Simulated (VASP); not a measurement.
# ZrGe2S in VASP: a series of runs, part 3 of 4

VASP 6.6.1. Earlier steps stand in the parts before.

### Step 4. Work function, PBE

The input, INCAR:

```
  ALGO = Normal
  DIPOL = 0.5 0.5 0.500
  EDIFF = 1E-6
  EFIELD = 0
  ENCUT = 520
  GGA = PE
  IDIPOL = 3
  ISIF = 2
  ISMEAR = -1
  LASPH = True
  LCHARG = False
  LDIPOL = True
  LREAL = False
  LVACPOTAV = True
  LVHAR = True
  LWAVE = False
  NELM = 100
  PREC = Accurate
  SIGMA = 0.05
```

The input, KPOINTS:

```
k-points
0
Gamma
  7 7 1
```

The input, POSCAR:

```
ZrGe2S
1.0
    3.6260000000      0.0000000000      0.0000000000
    0.0000000000      3.6260000000      0.0000000000
    0.0000000000      0.0000000000     23.0190000000
Ge Zr S
4 2 2
Direct
    0.0000000000      0.0000000000      0.3258178027
    0.5000000000      0.5000000000      0.3258178027
    0.0000000000      0.0000000000      0.6741821973
    0.5000000000      0.5000000000      0.6741821973
    0.0000000000      0.5000000000      0.4219663756
    0.5000000000      0.0000000000      0.5780336244
    0.5000000000      0.0000000000      0.4574995439
    0.0000000000      0.5000000000      0.5425004561
```

Potentials or basis: VASP PAW PBE potentials, release 64 (Ge_d, Zr_sv, S).

Launch:

```bash
cat potpaw_PBE.64/Ge_d/POTCAR potpaw_PBE.64/Zr_sv/POTCAR potpaw_PBE.64/S/POTCAR > POTCAR
mpirun -np 1 vasp_std > vasp.out
```

OUTCAR:

```text
EDIFF = 1E-6
   ENCUT = 520
   GGA = PE
   ISIF = 2
   ISMEAR = -1
   LASPH = True
   LREAL = False
   NELM = 100
   PREC = Accurate

 ion  position               nearest neighbor table
   1  0.000  0.000  0.326-   2 2.56   2 2.56   2 2.56   2 2.56   5 2.86   5 2.86
   2  0.500  0.500  0.326-   1 2.56   1 2.56   1 2.56   1 2.56   5 2.86   5 2.86
   3  0.000  0.000  0.674-   4 2.56   4 2.56   4 2.56   4 2.56   6 2.86   6 2.86
   4  0.500  0.500  0.674-   3 2.56   3 2.56   3 2.56   3 2.56   6 2.86   6 2.86
   5  0.000  0.500  0.422-   7 2.69   7 2.69   7 2.69   7 2.69   8 2.77   1 2.86   2 2.86   2 2.86
                             1 2.86
   6  0.500  0.000  0.578-   8 2.69   8 2.69   8 2.69   8 2.69   7 2.77   3 2.86   3 2.86   4 2.86
                             4 2.86
   7  0.500  0.000  0.457-   5 2.69   5 2.69   5 2.69   5 2.69   6 2.77
   8  0.000  0.500  0.543-   6 2.69   6 2.69   6 2.69   6 2.69   5 2.77

  LATTYP: Found a simple tetragonal cell.
 ALAT       =     3.6260000000
 C/A-ratio  =     6.3483177055

  Lattice vectors:

 A1 = (   3.6260000000,   0.0000000000,   0.0000000000)
 A2 = (   0.0000000000,   3.6260000000,   0.0000000000)
 A3 = (   0.0000000000,   0.0000000000,  23.0190000000)

Analysis of symmetry for initial positions (statically):
=====================================================================
 Subroutine PRICEL returns:
 Original cell was already a primitive cell.

 Routine SETGRP: Setting up the symmetry group for a
 simple tetragonal supercell.

 Subroutine GETGRP returns: Found 16 space group operations
 (whereof  8 operations were pure point group operations)
 out of a pool of 16 trial point group operations.

The static configuration has the point symmetry D_2d.
 The point group associated with its full space group is D_4h.

Analysis of symmetry for dynamics (positions and initial velocities):
=====================================================================
 Subroutine PRICEL returns:
 Original cell was already a primitive cell.

 Routine SETGRP: Setting up the symmetry group for a
 simple tetragonal supercell.

 Subroutine GETGRP returns: Found 16 space group operations
 (whereof  8 operations were pure point group operations)
 out of a pool of 16 trial point group operations.

The dynamic configuration has the point symmetry D_2d.
 The point group associated with its full space group is D_4h.

 Subroutine INISYM returns: Found 16 space group operations
 (whereof  8 operations are pure point group operations),
 and found     1 'primitive' translations

----------------------------------------------------------------------------------------

                                     Primitive cell

  volume of cell :     302.6510

  direct lattice vectors                    reciprocal lattice vectors
     3.626000000  0.000000000  0.000000000     0.275785990  0.000000000  0.000000000
     0.000000000  3.626000000  0.000000000     0.000000000  0.275785990  0.000000000
     0.000000000  0.000000000 23.019000000     0.000000000  0.000000000  0.043442374

  length of vectors
     3.626000000  3.626000000 23.019000000     0.275785990  0.275785990  0.043442374

[... 59 lines left out ...]
   k-points           NKPTS =     10   k-points in BZ     NKDIM =     10   number of bands    NBANDS=     55
   number of dos      NEDOS =    301   number of ions     NIONS =      8
   total plane-waves  NPLWV = 141120
   dimension x,y,z NGX =    28 NGY =   28 NGZ =  180
   dimension x,y,z NGXF=    56 NGYF=   56 NGZF=  360
   ions per type =               4   2   2
   NGX,Y,Z   is equivalent  to a cutoff of  12.84, 12.84, 13.00 a.u.
   NGXF,Y,Z  is equivalent  to a cutoff of  25.68, 25.68, 26.00 a.u.
 SYSTEM =  unknown system
   PREC   = accura    normal or accurate (medium, high low for compatibility)
   ISTART =      0    job   : 0-new  1-cont  2-samecut
   ICHARG =      2    charge: 1-file 2-atom 10-const
   ISPIN  =      1    spin polarized calculation?
   LNONCOLLINEAR =      F non collinear calculations
   LSORBIT =      F    spin-orbit coupling
   LASPH  =      T    aspherical Exc in radial PAW
   ENCUT  =  520.0 eV  38.22 Ry    6.18 a.u.   6.74  6.74 42.80*2*pi/ulx,y,z
   NELM   =    100;   NELMIN=  2; NELMDL= -5     # of ELM steps
   EDIFF  = 0.1E-05   stopping-criterion for ELM
   LREAL  =      F    real-space projection
   EDIFFG = 0.1E-04   stopping-criterion for IOM
   NSW    =      0    number of steps for IOM
   IBRION =     -1    ionic relax: 0-MD 1-quasi-New 2-CG
   NFREE  =      0    steps in history (QN), initial steepest desc. (CG)
   ISIF   =      2    stress and relaxation
   ISYM   =      2    0-nonsym 1-usesym 2-fastsym
   POTIM  = 0.5000    time-step for ionic-motion
   TEBEG  =    0.0;   TEEND  =   0.0 temperature during run
   PSTRESS=    0.0 pullay stress
   NELECT =      92.0000    total number of electrons
   NUPDOWN=      -1.0000    fix difference up-down
   EMIN   =  10.00;   EMAX   =-10.00  energy-range for DOS
   EFERMI =   0.00;   METHOD = LEGACY
   ISMEAR =    -1;   SIGMA  =   0.05  broadening in eV -4-tet -1-fermi 0-gaus
   EFERMI_NEDOS =   21; number of points for ismear=-14 and -15
   IALGO  =     38    algorithm
   IMIX   =      4    mixing-type and parameters
     AMIX     =   0.40;   BMIX     =  1.00
     AMIX_MAG =   1.60;   BMIX_MAG =  1.00
  volume/ion in A,a.u.               =      37.83       255.30
  Fermi-wavevector in a.u.,A,eV,Ry     =   1.100754  2.080123 16.485613  1.211658
  Thomas-Fermi vector in A             =   2.237170
   LORBIT       =      0    0 simple, 1 ext, 2 COOP (PROOUT), +10 PAW based schemes
   GGA     = PE    functional components
   LHFCALC =     F    Hartree Fock is set to
   AEXX    =    0.0000 exact exchange contribution
   IVDW    =     0    specifies the selected vdW correction
   LEPSILON=     F    determine dielectric tensor
   LRPA    =     F    only Hartree local field effects (RPA)
 non-spin polarized calculation
  energy-cutoff  :      520.00
  volume of cell :      302.65
 maximum number of plane-waves:      8182
 NGX is ok and might be reduce to    28
   NGX = 13   NGY = 13   NGZ = 85

 dipolmoment           0.000000      0.000000     -0.000000 electrons x Angstroem

 number of electron      92.0000064 magnetization

 dipolmoment           0.000000      0.000000      0.000000 electrons x Angstroem

 Free energy of the ion-electron system (eV)
  ---------------------------------------------------
  ext. energy  EPLUGINS =         0.00000000
  ---------------------------------------------------
  free energy    TOTEN  =       -47.84470595 eV

  energy without entropy =      -47.78958618  energy(sigma->0) =      -47.81714607

 E-fermi :   1.1146     XC(G=0):  -6.0228

 val. band max:        1.1079526811   @ k =   0.2857   0.1429   0.0000
 cond. band min:       1.1468109565   @ k =   0.0000   0.0000   0.0000
 fundamental gap:      0.0388582754
 Fermi energy:         1.1145683949

 k-point     1 :       0.0000    0.0000    0.0000
  band No.  band energies     occupation
      1     -48.0475      2.00000
      2     -48.0459      2.00000
      3     -26.1683      2.00000
      4     -26.1238      2.00000
      5     -26.0295      2.00000
      6     -26.0295      2.00000
[... 569 lines left out ...]
     54       4.9483      0.00000
     55       6.0925      0.00000

------------------------ aborting loop because EDIFF is reached ----------------------------------------

  FORCE on cell =-STRESS in cart. coord.  units (eV):
  Direction    XX          YY          ZZ          XY          YZ          ZX
  --------------------------------------------------------------------------------------
  -------------------------------------------------------------------------------------
  Total        0.9861412      0.9861412      5.3492986      0.0000000     -0.0000000      0.0000000
  in kB        5.2204464      5.2204464     28.3181822      0.0000000     -0.0000000      0.0000000
  external PRESSURE =      12.9196916 kB  Pullay stress =       0.0000000 kB

 VOLUME and BASIS-vectors are now :
 -----------------------------------------------------------------------------
  energy-cutoff  :      520.00
  volume of cell :      302.65
      direct lattice vectors                 reciprocal lattice vectors
     3.626000000  0.000000000  0.000000000     0.275785990  0.000000000  0.000000000
     0.000000000  3.626000000  0.000000000     0.000000000  0.275785990  0.000000000
     0.000000000  0.000000000 23.019000000     0.000000000  0.000000000  0.043442374

 POSITION                                       TOTAL-FORCE (eV/Angst)
 -----------------------------------------------------------------------------------
      0.00000      0.00000      7.50000         0.000000     -0.000000     -0.670627
      1.81300      1.81300      7.50000        -0.000000     -0.000000     -0.670627
      0.00000      0.00000     15.51900         0.000000     -0.000000      0.670627
      1.81300      1.81300     15.51900         0.000000     -0.000000      0.670627
      0.00000      1.81300      9.71324         0.000000      0.000000      1.435728
      1.81300      0.00000     13.30576         0.000000     -0.000000     -1.435728
      1.81300      0.00000     10.53118        -0.000000     -0.000000      0.102583
      0.00000      1.81300     12.48782         0.000000     -0.000000     -0.102583
 -----------------------------------------------------------------------------------
    total drift:                                0.000000      0.000000      0.000000

  FREE ENERGIE OF THE ION-ELECTRON SYSTEM (eV)
  ---------------------------------------------------
  free  energy   TOTEN  =       -47.8447059547 eV

  energy  without entropy=      -47.7895861775  energy(sigma->0) =      -47.81714607

 vacuum level on the upper side and lower side of the slab         6.347         6.347
```

It took 6 min on 1 thread of Intel Xeon Platinum 8259CL at 2.50GHz (Skylake/Cascade Lake), shared host; peak memory 0.42 GiB.

Results:

| Property | Result |
| --- | --- |
| Free energy | -47.8447 eV |
| Largest force | 1.436 eV/Å |
| Band gap on the k mesh | none (metal or under the smearing width) |
| Work function of the upper face | 5.23 eV |
| Work function of the lower face | 5.23 eV |

Forces on the atoms (eV/Å):
```
Ge   0.000  0.000 -0.671
Ge   0.000  0.000 -0.671
Ge   0.000  0.000  0.671
Ge   0.000  0.000  0.671
Zr   0.000  0.000  1.436
Zr   0.000  0.000 -1.436
S    0.000  0.000  0.103
S    0.000  0.000 -0.103
```

[end of part 3 of 4]
